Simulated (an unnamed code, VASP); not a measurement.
# Cross-check of In2Se3 (P6_1) between VASP and the unnamed code, part 3 of 3

Wanted: the spread between two codes on one cell, functional and k mesh. Of the first pair: The structure shown is the start of the unnamed-code relaxation below; VASP solves that cell, so the two are compared at the walk's first step.

VASP 6.6.1 and the unnamed code.

So far. Step 3 (VASP: single point, LDA, start cell, pair 1): The run ends at a pressure of -2.29 GPa, with forces up to 0.11 eV/Å.

### Step 6. VASP: single point, LDA, relaxed cell, pair 2

Level of this step: LDA; plane waves and PAW (In_d, Se) (VASP).

The same cell, functional (in two slightly different forms), mesh and smearing now go to VASP, with its own data sets.

Input file INCAR:

```
SYSTEM = In2Se3
PREC = Accurate
ENCUT = 500
EDIFF = 1E-06
NELM = 120
ISMEAR = -1
SIGMA = 0.01
LREAL = .FALSE.
ALGO = Normal
GGA = PW92
NBANDS = 156
LORBIT = 11
LWAVE = .FALSE.
LCHARG = .FALSE.
ISIF = 2
LASPH = .TRUE.
GGA_COMPAT = .FALSE.
EFERMI = MIDGAP
KPAR = 4
```

Input file POSCAR:

```
In2Se3
1.0
    7.0440968609     -0.0000000280      0.0000000000
   -3.5220484062      6.1003668422      0.0000000000
    0.0000000000      0.0000000000     19.0901075832
In Se
12 18
Direct
    0.3247016297      0.9798584970      0.9990886756
    0.0201415030      0.3448431327      0.3324220090
    0.0133200026      0.6999205674      0.4725847361
    0.9866799974      0.3000794326      0.9725847361
    0.9798584970      0.6551568673      0.8324220090
    0.3448431327      0.3247016297      0.1657553423
    0.6551568673      0.6752983703      0.6657553423
    0.6752983703      0.0201415030      0.4990886756
    0.3133994352      0.0133200026      0.6392514027
    0.3000794326      0.3133994352      0.8059180694
    0.6866005648      0.9866799974      0.1392514027
    0.6999205674      0.6866005648      0.3059180694
    0.7054786548      0.0547706241      0.6358717019
    0.6293937899      0.6580503696      0.4544082503
    0.9151522341      0.2637046477      0.8259626260
    0.9713434203      0.6293937899      0.6210749170
    0.3492919693      0.2945213452      0.3025383686
    0.0848477659      0.7362953523      0.3259626260
    0.9452293759      0.6507080307      0.9692050353
    0.6580503696      0.0286565797      0.2877415836
    0.2945213452      0.9452293759      0.1358717019
    0.2637046477      0.3485524135      0.6592959594
    0.6514475865      0.9151522341      0.9926292927
    0.3485524135      0.0848477659      0.4926292927
    0.6507080307      0.7054786548      0.8025383686
    0.3419496304      0.9713434203      0.7877415836
    0.7362953523      0.6514475865      0.1592959594
    0.3706062101      0.3419496304      0.9544082503
    0.0286565797      0.3706062101      0.1210749170
    0.0547706241      0.3492919693      0.4692050353
```

Input file KPOINTS:

```
Automatic mesh
0
Gamma
4 4 2
0 0 0
```

PAW data sets: In_d and Se (LDA family, release 64).

Started as:

```sh
mpirun -np 4 vasp_std
```

The log of the run:

```text
[banner, memory and clock lines left out]
running    4 mpi-ranks, on    1 nodes
[...]
[... a notice as in an earlier step ...]

 [... a notice as in an earlier step ...]

 LDA part: xc-table for (Slater(with rela. corr.)+PW92), standard interpolation
 POSCAR, INCAR and KPOINTS ok, starting setup
[...]
entering main loop
       N       E                     dE             d eps       ncg     rms          rms(c)
DAV:   1     0.301310384083E+04    0.30131E+04   -0.10725E+05  2504   0.179E+03
DAV:   2     0.492541834223E+03   -0.25206E+04   -0.24637E+04  2496   0.483E+02
DAV:   3    -0.705537884489E+02   -0.56310E+03   -0.53450E+03  2876   0.229E+02
DAV:   4    -0.129994083787E+03   -0.59440E+02   -0.58363E+02  3104   0.698E+01
[...]
DAV:  13    -0.127868734790E+03    0.12762E-05   -0.45057E-05  3104   0.191E-02    0.535E-02
DAV:  14    -0.127868731746E+03    0.30440E-05   -0.95334E-06  2976   0.131E-02    0.281E-02
DAV:  15    -0.127868731096E+03    0.65038E-06   -0.44759E-06  2352   0.705E-03
   1 F= -.12786873E+03 E0= -.12786873E+03  d E =-.162654E-20
```

OUTCAR, selected parts (step 6):

```text
  Total        0.7234419      0.7234419      0.4576180      0.0000001     -0.0000000      0.0000000
  in kB        1.4129428      1.4129428      0.8937665      0.0000001     -0.0000000      0.0000000
  external PRESSURE =       1.2398840 kB  Pullay stress =       0.0000000 kB

 POSITION                                       TOTAL-FORCE (eV/Angst)
 -----------------------------------------------------------------------------------
     -1.16388      5.97750     19.07271        -0.001436      0.000166      0.000285
     -1.07268      2.10367      6.34597         0.000574     -0.001326      0.000285
     -2.37133      4.26977      9.02169        -0.003869     -0.004587     -0.000757
      5.89338      1.83059     18.56675         0.003869      0.004587     -0.000757
      4.59472      3.99670     15.89103        -0.000574      0.001326      0.000285
      1.28549      1.98080      3.16429        -0.000862     -0.001160      0.000285
      2.23655      4.11957     12.70934         0.000862      0.001160      0.000285
      4.68593      0.12287      9.52766         0.001436     -0.000166      0.000285
      2.16070      0.08126     12.20338         0.002038     -0.005644     -0.000757
      1.00998      1.91185     15.38506         0.005907     -0.001057     -0.000757
      1.36135      6.01911      2.65832        -0.002038      0.005644     -0.000757
      2.51207      4.18852      5.84001        -0.005907      0.001057     -0.000757
      4.77656      0.33412     12.13886         0.002059      0.015713      0.002573
      2.11583      4.01435      8.67470        -0.006178     -0.013811     -0.000100
[...]
-----------------------------------------------------------------------------------
    total drift:                                0.000000     -0.000001     -0.000428

  FREE ENERGIE OF THE ION-ELECTRON SYSTEM (eV)
  ---------------------------------------------------
  free  energy   TOTEN  =      -127.8687310960 eV

  energy  without entropy=     -127.8687310960  energy(sigma->0) =     -127.86873110

[... 1 part as in an earlier step ...]

[... 2 further parts left out ...]
[key lines of the parts left out:]
E-fermi :   4.0035
```

The run ends at a pressure of 0.12 GPa, with forces up to 0.016 eV/Å.

### Step 7. Differences

What differs besides the data sets and the points named for the pairs above, as far as they apply: the data sets hold 444 valence electrons in the unnamed code (on its default PAW (the set named soft_2) files) and 264 in VASP; the cutoff is 420 eV in the unnamed code and 500 eV in VASP; the unnamed code's pressure holds a Pulay correction, VASP's none. Total energies have different zeros and are not compared.

Compared:

```csv
quantity,unnamed code,VASP,difference
pressure (GPa),0.00,0.12,-0.12
gap on the k mesh (eV),0.872,0.886,-0.014
```

The largest component of a force difference here is 15 meV/Å. A gap on the mesh is an upper bound, since the band edges may lie between its points.

### Step 8. Results

```
r.m.s. force difference (single point, LDA, start cell, pair 1)           : 6.2 meV/Å
difference in gap on the k mesh (single point, LDA, relaxed cell, pair 2) : -0.014 eV
r.m.s. force difference (single point, LDA, relaxed cell, pair 2)         : 6.8 meV/Å
```

What this shows: The r.m.s. force difference is 6.8 meV/Å (single point, LDA, relaxed cell, pair 2), within the 12 meV/Å picked in this series as the mark of a large difference. The data sets hold unlike numbers of valence electrons (444 in the unnamed code and 264 in VASP), so part of the differences may come from the potentials. How closely two codes agree says nothing of how well the functional describes the real material.

[Lines on the potential files, build, host, timing and source positions are cut from VASP's logs without a mark.]

[Logs are printed without paths, hosts, clocks, repeated set-up lines and the standing remarks that a program may print on its own settings, such as how far it seeks lower states.]

[Hosts, paths, dates, database ids (printed as entryN), source tags and the programs' standing remarks are cut or masked in the printed files.]

[VASP runs that did not converge can be left out without a line of their own.]
